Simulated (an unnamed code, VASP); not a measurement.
# Cross-check of EuO between VASP and the unnamed code

Wanted: the spread between two codes on one cell, functional and k mesh.

Main program and level: unnamed code; plane waves, with VASP 6.6.1 beside it; single point at PBEsol.

### 1. The structure

Symmetry: Fm-3m, No. 225, cubic system. The conventional cell has a = 5.144 Å, b = 5.144 Å, c = 5.144 Å, α = 90.00°, β = 90.00°, γ = 90.00°. Nearest to Eu lie 6 O at 2.57 Å. O has 6 Eu at 2.57 Å nearest. Farther neighbours and most contacts between anions are not listed.

### 2. The unnamed code: single point, PBEsol

The unnamed code runs on its default PAW (the set named soft_2) files.

A single point gives forces, pressure and levels at one fixed geometry, so differences don't come from the geometry; what else differs is listed under the comparison.

input.yaml

```yaml
crystal:
  lattice:
    - [0.0, 2.57195, 2.57195]
    - [2.57195, 0.0, 2.57195]
    - [2.57195, 2.57195, 0.0]
  atoms:
    - { symbol: Eu, position: [0.0, 0.0, 0.0], spin: 7.0 }
    - { symbol: O, position: [0.5, 0.5, 0.5] }
hamiltonian:
  xc: pbesol
  pseudopotentials: { kind: paw }
magnetization:
  spin_polarized: true
kpoints:
  mp_grid: { grid: [8, 8, 8] }
scf:
  occupations: { method: gaussian, width: 0.05 }
  n_extra_bands: 9
output:
  forces: true
  stress: true
  eigenvalues: true
```

Started as:

```console
$ dft run input.yaml --threads 2 --pin off --max-ram 4608MiB --backend cpu --events-out ev --progress --plain --runs-dir out
```

Numbers of over 12 decimals in the logs are rounded to 6 here.

Output:

```text
scf.n_extra_bands = 9 over 12 filled bands (N_el = 23.0): the run solves 21 bands
Engine: dft, aarch64-unknown-linux-gnu
Pseudopotentials: kind: paw
Pseudopotential: Eu, paw, valence charge 17, recommended cutoff 420 eV (normal), Eu.paw
Pseudopotential: O, paw, valence charge 6, recommended cutoff 420 eV (normal), O.paw
Functional definition: PBEsol
  exchange = pbesol_x
  correlation = pbesol_c
Crystal: 2 atoms, lattice volume = 34.027 Å³
Basis set: ecut = 420 eV, 645 PW (Γ), exchange–correlation on 50×50×50 points (8 copies of the dense FFT grid, shifted against one another)
Bands: 21, of which v1, the nominal top of the filled ones, is band 12 counted from 1 (11 counted from 0)
Symmetry: 48 space group operations
Space group: Fm-3m (ITA 225), of the structure as read, at distance tolerance 3.2e-5 Å
Magnetic group: BNS 225.116 (UNI 1618), of the structure as read, at distance tolerance 3.2e-5 Å
k-points: 29 of 512
Non-local potential: Eu, projectors of the file, l = 0: 3, l = 1: 2, l = 2: 2, l = 3: 3
Non-local potential: O, projectors of the file, l = 0: 2, l = 1: 2, l = 2: 1
PAW form: soft (Blöchl's): semilocal exchange-correlation on the pseudo side does not see the compensation charge
PAW frozen core: Eu, regenerated for the run's functional, and the local potential with it (the file was generated under x = pbe(κ = 0.804, μ = 0.219515), c = pbe(β = 0.066725))
PAW frozen core: O, regenerated for the run's functional, and the local potential with it (the file was generated under x = pbe(κ = 0.804, μ = 0.219515), c = pbe(β = 0.066725))
PAW one-centre angular grid: Eu, 590 points (default); XC on 64 Gauss nodes
PAW one-centre angular grid: O, 110 points (default); XC on 64 Gauss nodes
Initial density: superposition of atomic densities (chi_scale 0.1, normalization cell)
Starting moments: Σ|m| = 7 μB on 1 of 2 sites
Initial wavefunctions: pseudopotential atomic-orbital guess
Functional: x = pbesol(κ = 0.804, μ = 0.123457), c = pbesol(β = 0.046)
SCF iter   1: F=—  HF=-9228.972335 eV  |F-HF|=—  |Δ(HF+E_count)|=         —  Δρ=6.11e-2 (↑5.87e-2 ↓6.11e-2)  dr2=4.97e0  dr2_m=2.32e-1  M=6.822 μB ∫|m|=6.896 μB  β_m=0.30  ethr=3.10e-3  ⟨swp⟩=5.7  Hψ=5031  notcnv=0  defer=3
Mixer restart at iter 1: flushing history
preconditioner: auto → Kerker (q_TF=auto, 2.556 Å⁻¹)  [metal: Δε(μ)=0.001 eV  Ē_g=14.047 eV  σ=0.050 eV  W_gap=0.01  n_scr=14 (ndim 8)  ℏωp=29.2 eV  f_vac=0.000  D(μ)=5.51/eV (n_scr^D=88)]
spin=Collinear: Kerker preconditioning applied to the charge; magnetization (m = ρ↑ − ρ↓) channel mixes plain (no charge-response kernel on spin).
SCF iter   2: F=—  HF=-9228.208381 eV  |F-HF|=—  |Δ(HF+E_count)|=   7.64e-1  Δρ=3.14e-2 (↑3.14e-2 ↓3.11e-2)  dr2=1.23e0  dr2_m=1.27e-1  M=6.821 μB ∫|m|=6.929 μB  β_m=0.43  ethr=3.10e-3  ⟨swp⟩=2.1  Hψ=2529  notcnv=0  defer=110
SCF iter   3: F=—  HF=-9228.192918 eV  |F-HF|=—  |Δ(HF+E_count)|=   1.55e-2  Δρ=1.96e-2 (↑1.96e-2 ↓1.35e-2)  dr2=1.66e-1  dr2_m=3.37e-2  M=6.842 μB ∫|m|=6.991 μB  β_m=0.72  ethr=3.10e-3  ⟨swp⟩=2.6  Hψ=2263  notcnv=0  defer=117
SCF iter   4: F=—  HF=-9228.419928 eV  |F-HF|=—  |Δ(HF+E_count)|=         —  Δρ=8.82e-3 (↑8.82e-3 ↓3.97e-3)  dr2=4.73e-2  dr2_m=3.61e-3  M=6.908 μB ∫|m|=7.091 μB  β_m=0.72  ethr=7.21e-4  ⟨swp⟩=2.9  Hψ=2478  notcnv=0  defer=115
Mixer restart at iter 4: flushing history
SCF iter   5: F=—  HF=-9228.443766 eV  |F-HF|=—  |Δ(HF+E_count)|=   2.38e-2  Δρ=4.85e-3 (↑4.85e-3 ↓2.30e-3)  dr2=1.72e-2  dr2_m=9.86e-4  M=6.939 μB ∫|m|=7.124 μB  β_m=0.86  ethr=2.05e-4  ⟨swp⟩=3.2  Hψ=2500  notcnv=0  defer=117
SCF iter   6: F=—  HF=-9228.463000 eV  |F-HF|=—  |Δ(HF+E_count)|=   1.92e-2  Δρ=2.70e-3 (↑2.70e-3 ↓1.49e-3)  dr2=5.31e-3  dr2_m=3.98e-4  M=6.967 μB ∫|m|=7.162 μB  β_m=0.84  ethr=7.47e-5  ⟨swp⟩=2.0  Hψ=2274  notcnv=0  defer=117
SCF iter   7: F=—  HF=-9228.464106 eV  |F-HF|=—  |Δ(HF+E_count)|=   1.11e-3  Δρ=1.80e-3 (↑1.80e-3 ↓7.48e-4)  dr2=8.78e-4  dr2_m=2.13e-4  M=6.977 μB ∫|m|=7.175 μB  β_m=0.72  ethr=2.31e-5  ⟨swp⟩=2.3  Hψ=2605  notcnv=0  defer=117
SCF iter   8: F=—  HF=-9228.464270 eV  |F-HF|=—  |Δ(HF+E_count)|=   1.64e-4  Δρ=3.86e-4 (↑3.84e-4 ↓3.86e-4)  dr2=1.33e-4  dr2_m=7.21e-6  M=6.976 μB ∫|m|=7.175 μB  β_m=0.86  ethr=3.82e-6  ⟨swp⟩=2.0  Hψ=2110  notcnv=0  defer=117
SCF iter   9: F=—  HF=-9228.464399 eV  |F-HF|=—  |Δ(HF+E_count)|=   1.29e-4  Δρ=1.04e-4 (↑9.28e-5 ↓1.04e-4)  dr2=1.29e-5  dr2_m=3.15e-7  M=6.975 μB ∫|m|=7.175 μB  β_m=0.93  ethr=5.79e-7  ⟨swp⟩=2.6  Hψ=1794  notcnv=0  defer=117
SCF iter  10: F=—  HF=-9228.466563 eV  |F-HF|=—  |Δ(HF+E_count)|=   2.16e-3  Δρ=6.36e-5 (↑6.36e-5 ↓2.02e-5)  dr2=9.15e-7  dr2_m=3.84e-7  M=6.976 μB ∫|m|=7.176 μB  β_m=0.97  ethr=5.59e-8  ⟨swp⟩=2.1  Hψ=1642  notcnv=0  defer=117
SCF iter  11: F=—  HF=-9228.466564 eV  |F-HF|=—  |Δ(HF+E_count)|=   1.47e-6  Δρ=1.41e-5 (↑1.41e-5 ↓4.17e-6)  dr2=5.07e-8  dr2_m=1.73e-8  M=6.976 μB ∫|m|=7.176 μB  β_m=0.98  ethr=3.98e-9  ⟨swp⟩=2.0  Hψ=1887  notcnv=0  defer=117
SCF iter  12: F=-9228.466564 eV  HF=-9228.466564 eV  |F-HF|=2.10e-9  |Δ(HF+E_count)|=   6.20e-8  Δρ=3.36e-6 (↑3.36e-6 ↓1.61e-6)  dr2=4.43e-9  dr2_m=1.06e-9  M=6.976 μB ∫|m|=7.176 μB  ethr=2.20e-10  ⟨swp⟩=9.1  Hψ=5759  notcnv=0
SCF 1 converged in 12 iterations: F = -9228.466564 eV  dr2 = 4.43e-9
  greatest PAW one-centre occupation: 1.000 electrons in one spin orbital (limit 2), on the Eu atom at site 0 (counted from 0), in its partial waves of l = 0
SCF converged after 12 iterations
Magnetization: 6.9756 μB (14.9878 up, 8.0122 down)
Absolute magnetization: 7.1762 μB (∫|ρ↑−ρ↓|, with the PAW one-centre terms)
Spin contamination: 0.0149 ħ² per cell (⟨S²⟩ above its minimum at these occupations)
Per-site moments (μB) at R_I (Å): [(6.610254, 1.060929), (-0.082387, 1.060929)]
Free energy (F): -9228.466564 eV
Harris-Foulkes:  -9228.466564 eV  (|F-HF|=2.10e-9)
Internal energy: -9228.465181 eV  (E = F + TS)
E sigma→0 (E₀):  -9228.465873 eV
Entropy (-TS):   -0.001383 eV (-0.692 meV/atom)
Fermi energy:    13.871317 eV
--- Per-component energies (eV) ---
  E_band       = 58.652086
  E_kinetic    = 529.694722
  E_local      = -1948.970439  (includes V_loc(G=0)·N_el)
  E_nonlocal   = 516.916278
  E_hartree    = 757.155020
  E_xc         = -251.623346
  E_vxc        = -299.547724  (∫ρ·V_xc dr)
  E_paw        = -6435.467009  (= ΣΔE_a)
  E_vpaw       = -253.755779  (= ΣTr[D̂ρ^β])
  E_aug_tail   = 0.002392  (compensation charges beyond the density's cutoff)
  E_ewald      = -2396.794917
  E_core_change = 0.622119  (= ΣΔE_core)
  E_smearing   = -0.001383  (= −TS)
  E_closure    = 0.000000  (closes the sum)
  Σ components = -9228.466564   (vs F -9228.466564, Δ=0.00e0)
--- Forces (eV/Å), atoms counted from 1 ---
  atom   1  Eu    -0.00000000     0.00000000     0.00000000
  atom   2  O      0.00000000     0.00000000     0.00000000
  max |Σ_I F_I| component: 1.75e-29 eV/Å
--- Stress (GPa, compression-positive) ---
       -9.106457      -0.000000       0.000000
       -0.000000      -9.106457       0.000000
        0.000000       0.000000      -9.106457
  P = ⅓ Tr σ = -9.1065 GPa (-91.065 kbar)
--- Band table (eV; the first three rows and the last of 58) ---
  k-point 0 ↑: bands = [... 8 lower, 13.2193, 13.4157, 13.6364, 13.6364, 13.6364, 13.9343, 13.9343, 13.9343, ... 5 higher]
  k-point 1 ↑: bands = [... 8 lower, 13.2013, 13.5770, 13.5770, 13.6377, 13.7462, 13.8389, 13.8389, 14.2671, ... 5 higher]
  k-point 2 ↑: bands = [... 8 lower, 13.2054, 13.4778, 13.4778, 13.6406, 13.6513, 13.6986, 13.6986, 15.6783, ... 5 higher]
  k-point 28 ↓: bands = [... 8 lower, 16.1472, 16.1472, 18.0436, 18.0436, 18.1623, 18.2335, 18.2391, 18.6512, ... 5 higher]
```

The job ended after 4.6 s (2 threads of Arm Neoverse N1, shared host; peak memory 0.34 GiB).

Reading the cycles: dr2 is the Hartree energy of the density residual (eV), the measure of convergence; HF is the Harris–Foulkes estimate of the energy, which meets the free energy F at convergence.

The run ends at a pressure of -9.11 GPa.

### 3. VASP: single point, PBEsol

The same cell, functional, mesh and smearing now go to VASP, with its own data sets and cutoff.

Lines of VASP's logs that name or quote its potential files are left out.

INCAR

```
SYSTEM = EuO
PREC = Accurate
ENCUT = 520
EDIFF = 1E-05
NELM = 150
ISMEAR = 0
SIGMA = 0.05
LREAL = .FALSE.
ALGO = Normal
GGA = PS
NBANDS = 23
ISPIN = 2
MAGMOM = 7 0
LMAXMIX = 6
AMIX = 0.2
BMIX = 1E-04
AMIX_MAG = 0.8
BMIX_MAG = 1E-04
LORBIT = 11
LWAVE = .FALSE.
LCHARG = .FALSE.
KPAR = 4
```

POSCAR

```
EuO
1.0
    0.0000000000      2.5719500000      2.5719500000
    2.5719500000      0.0000000000      2.5719500000
    2.5719500000      2.5719500000      0.0000000000
Eu O
1 1
Direct
    0.0000000000      0.0000000000      0.0000000000
    0.5000000000      0.5000000000      0.5000000000
```

KPOINTS

```
Automatic mesh
0
Gamma
8 8 8
0 0 0
```

The projector-augmented-wave data sets are Eu and O (PBE family, release 64).

Started as:

```console
$ mpirun -np 4 vasp_std
```

Output:

```text
[banner, memory and clock lines left out]
running    4 mpi-ranks, on    1 nodes
 distrk:  each k-point on    1 cores,    4 groups
 distr:  one band on    1 cores,    1 groups

 POSCAR found type information on POSCAR EuO
 POSCAR found :  2 types and       2 ions
|                                                                             |
|               ----> ADVICE to this user running VASP <----                  |
|                                                                             |
|     You enforced a specific xc type in the INCAR file but a different       |
|     [... a line on the potential file left out ...]
|     I HOPE YOU KNOW WHAT YOU ARE DOING!                                     |
|                                                                             |

 LDA part: xc-table for (Slater+PW92), standard interpolation
 POSCAR, INCAR and KPOINTS ok, starting setup
 FFT: planning ... GRIDC
 FFT: planning ... GRID_SOFT
 FFT: planning ... GRID
 WAVECAR not read
 entering main loop
       N       E                     dE             d eps       ncg     rms          rms(c)
DAV:   1     0.143258142586E+03    0.14326E+03   -0.89272E+03  3772   0.477E+03
DAV:   2    -0.329061105112E+01   -0.14655E+03   -0.12733E+03  3737   0.410E+02
DAV:   3    -0.192399933367E+02   -0.15949E+02   -0.15554E+02  3698   0.106E+02
DAV:   4    -0.214789687276E+02   -0.22390E+01   -0.22145E+01  5011   0.241E+01
DAV:   5    -0.215310859898E+02   -0.52117E-01   -0.52088E-01  3964   0.547E+00    0.301E+01
DAV:   6    -0.228389072406E+02   -0.13078E+01   -0.38351E+00  4269   0.316E+01    0.214E+01
DAV:   7    -0.227276173685E+02    0.11129E+00   -0.10418E+00  3866   0.137E+01    0.160E+01
DAV:   8    -0.226997942205E+02    0.27823E-01   -0.18053E-01  4504   0.563E+00    0.122E+01
DAV:   9    -0.227095263829E+02   -0.97322E-02   -0.29548E-01  3656   0.101E+01    0.654E+00
DAV:  10    -0.226764238514E+02    0.33103E-01   -0.20706E-01  3866   0.836E+00    0.835E-01
DAV:  11    -0.226774425699E+02   -0.10187E-02   -0.80032E-03  4367   0.756E-01    0.545E-01
DAV:  12    -0.226773825677E+02    0.60002E-04   -0.57756E-04  4820   0.200E-01    0.569E-01
DAV:  13    -0.226774691818E+02   -0.86614E-04   -0.23030E-04  3663   0.273E-01    0.571E-01
DAV:  14    -0.226772151637E+02    0.25402E-03   -0.18453E-04  3888   0.214E-01    0.300E-01
DAV:  15    -0.226770691166E+02    0.14605E-03   -0.44042E-04  3827   0.340E-01    0.126E-01
DAV:  16    -0.226770639885E+02    0.51281E-05   -0.76077E-05  4129   0.106E-01
   1 F= -.22677064E+02 E0= -.22676344E+02  d E =-.143929E-02  mag=     6.9691
```

From OUTCAR (step 3):

```text
ion  position               nearest neighbor table
   1  0.000  0.000  0.000-   2 2.57   2 2.57   2 2.57   2 2.57   2 2.57   2 2.57
   2  0.500  0.500  0.500-   1 2.57   1 2.57   1 2.57   1 2.57   1 2.57   1 2.57

  LATTYP: Found a face centered cubic cell.
 ALAT       =     5.1439000000

 Subroutine GETGRP returns: Found 48 space group operations
 (whereof 48 operations were pure point group operations)

The static configuration has the point symmetry O_h .

 Found     29 irreducible k-points:

   k-points           NKPTS =     29   k-points in BZ     NKDIM =     29   number of bands    NBANDS=     23

   dimension x,y,z NGX =    28 NGY =   28 NGZ =   28
   dimension x,y,z NGXF=    56 NGYF=   56 NGZF=   56

   ENCUT  =  520.0 eV  38.22 Ry    6.18 a.u.   6.76  6.76  6.76*2*pi/ulx,y,z

   NELECT =      23.0000    total number of electrons

 k-points in reciprocal lattice and weights: Automatic mesh
   0.00000000  0.00000000  0.00000000       0.002
   0.12500000  0.00000000  0.00000000       0.016
   0.25000000  0.00000000  0.00000000       0.016
   0.37500000  0.00000000  0.00000000       0.016
   0.50000000  0.00000000  0.00000000       0.008
   0.12500000  0.12500000  0.00000000       0.012
   0.25000000  0.12500000  0.00000000       0.047
   0.37500000  0.12500000  0.00000000       0.047
   0.50000000  0.12500000  0.00000000       0.047
[...]
-0.37500000  0.50000000  0.12500000       0.023
  -0.25000000  0.50000000  0.25000000       0.012

 average (electrostatic) potential at core
       1 -38.1933       2 -71.5248

 E-fermi :   4.5198

 spin component 1
 k-point     1 :       0.0000    0.0000    0.0000
  band No.  band energies     occupation
    ...
      9       3.8690      1.00000
     10       4.0121      1.00000
     11       4.2960      1.00000
     12       4.2960      1.00000
     13       4.2960      1.00000
     14       4.5854      0.03188
     15       4.5854      0.03188
     16       4.5854      0.03188
     17       6.0813      0.00000
     18       6.0813      0.00000
    ...

 k-point     2 :       0.1250    0.0000    0.0000
  band No.  band energies     occupation
    ...
     11       4.2354      1.00000
     12       4.2972      1.00000
     13       4.3902      0.99988
     14       4.4899      0.80149
     15       4.4899      0.80149
     16       4.8721      0.00000
     17       6.1358      0.00000
     18       6.4505      0.00000
     19       6.4505      0.00000
     20       8.7947      0.00000
    ...

 k-point     3 :       0.2500    0.0000    0.0000
  band No.  band energies     occupation
    ...
     11       4.1351      1.00000
     12       4.3002      1.00000
     13       4.3027      1.00000
     14       4.3506      1.00000
     15       4.3506      1.00000
     16       6.2905      0.00000
     17       6.4909      0.00000
     18       7.3536      0.00000
     19       7.3536      0.00000
     20       9.9400      0.00000
    ...

 k-point     4 :       0.3750    0.0000    0.0000
  band No.  band energies     occupation
    ...
     11       4.0684      1.00000
     12       4.2582      1.00000
     13       4.2716      1.00000
     14       4.2716      1.00000
     15       4.3032      1.00000
     16       6.5741      0.00000
     17       8.2355      0.00000
     18       8.3655      0.00000
     19       8.3655      0.00000
     20      11.2894      0.00000
    ...

 k-point     5 :       0.5000    0.0000    0.0000
  band No.  band energies     occupation
    ...
     11       4.0465      1.00000
     12       4.2483      1.00000
     13       4.2483      1.00000
     14       4.2546      1.00000
     15       4.3045      1.00000
     16       6.7309      0.00000
     17       8.8355      0.00000
     18       8.8355      0.00000
     19       9.1400      0.00000
     20      12.1169      0.00000
    ...

 k-point     6 :       0.1250    0.1250    0.0000
  band No.  band energies     occupation
    ...
      9       3.8311      1.00000
     10       4.2346      1.00000
     11       4.2346      1.00000
     12       4.2574      1.00000
     13       4.4027      0.99954
     14       4.5213      0.48305
     15       4.5213      0.48305
     16       4.8545      0.00000
     17       5.5572      0.00000
     18       6.8484      0.00000
    ...

  Total       -1.9463088     -1.9463088     -1.9463088     -0.0000000      0.0000000     -0.0000000
  in kB      -91.6441546    -91.6441546    -91.6441546     -0.0000000      0.0000000     -0.0000000
  external PRESSURE =     -91.6441546 kB  Pullay stress =       0.0000000 kB

  energy-cutoff  :      520.00
  volume of cell :       34.03
      direct lattice vectors                 reciprocal lattice vectors
     0.000000000  2.571950000  2.571950000    -0.194405023  0.194405023  0.194405023
     2.571950000  0.000000000  2.571950000     0.194405023 -0.194405023  0.194405023
     2.571950000  2.571950000  0.000000000     0.194405023  0.194405023 -0.194405023

 POSITION                                       TOTAL-FORCE (eV/Angst)
 -----------------------------------------------------------------------------------
      0.00000      0.00000      0.00000         0.000000     -0.000000      0.000000
      2.57195      2.57195      2.57195        -0.000000      0.000000     -0.000000
 -----------------------------------------------------------------------------------
    total drift:                                0.000000      0.000000      0.000000

  FREE ENERGIE OF THE ION-ELECTRON SYSTEM (eV)
  ---------------------------------------------------
  free  energy   TOTEN  =       -22.6770639885 eV

  energy  without entropy=      -22.6756246955  energy(sigma->0) =      -22.67634434

 total charge
# of ion       s       p       d       f       tot
--------------------------------------------------
    1        2.026   5.731   0.396   6.604  14.757
    2        1.550   3.368   0.000   0.000   4.918
--------------------------------------------------
tot          3.576   9.099   0.396   6.604  19.675

 magnetization (x)
# of ion       s       p       d       f       tot
--------------------------------------------------
    1       -0.009  -0.094   0.144   6.553   6.593
    2       -0.004  -0.097   0.000   0.000  -0.102
--------------------------------------------------
tot         -0.014  -0.191   0.144   6.553   6.492

[... 6 further parts left out ...]
```

The cell holds one magnetic atom, so no antiferromagnetic order fits into it. The k-mesh is coarse for a metal. Without U or exact exchange the f electrons of Eu come out too delocalised, which can shrink the cell and pin f bands at the Fermi level. LASPH is off, so gradient terms of the non-spherical density inside the spheres are left out; for open d or f shells this can shift gaps and moments. Oxides and halides of Eu are often magnetic insulators, and a metal at this level, without U or exact exchange, may be an artefact.

### 4. Differences

Known differences besides the PAW data sets themselves: the cutoff is 420 eV in the unnamed code and 520 eV in VASP; the unnamed code makes its cores anew for this functional, VASP keeps those of its PBE data sets; VASP leaves aspherical gradient terms in its spheres out (LASPH is not set), the unnamed code keeps them; site moments are counted in spheres of each program's own size. Total energies have different zeros and are not compared.

The two programs side by side:

| quantity | unnamed code | VASP | difference |
| --- | --- | --- | --- |
| pressure (GPa) | -9.11 | -9.16 | +0.06 |
| total moment (μB) | 6.98 | 6.97 | +0.01 |
| moment on Eu1 (μB) | 6.61 | 6.59 | +0.02 |
| moment on O2 (μB) | -0.08 | -0.10 | +0.02 |

The unnamed code's pressure holds a Pulay correction of 0.46 GPa; VASP's holds none.

### 5. Results

```
difference in moment on O2 (single point, PBEsol) : 0.020 μB
```

The difference in moment on O2 is 0.020 μB (single point, PBEsol). Differences of this kind measure data sets and numerical settings, not the functional's error against experiment.

[Lines on the potential files, build, host, timing and source positions are cut from VASP's logs without a mark.]

[Logs are printed without paths, hosts, clocks, repeated set-up lines and the standing remarks that a program may print on its own settings, such as how far it seeks lower states.]

[Hosts, paths, dates, database ids (printed as entryN), source tags and the programs' standing remarks are cut or masked in the printed files.]
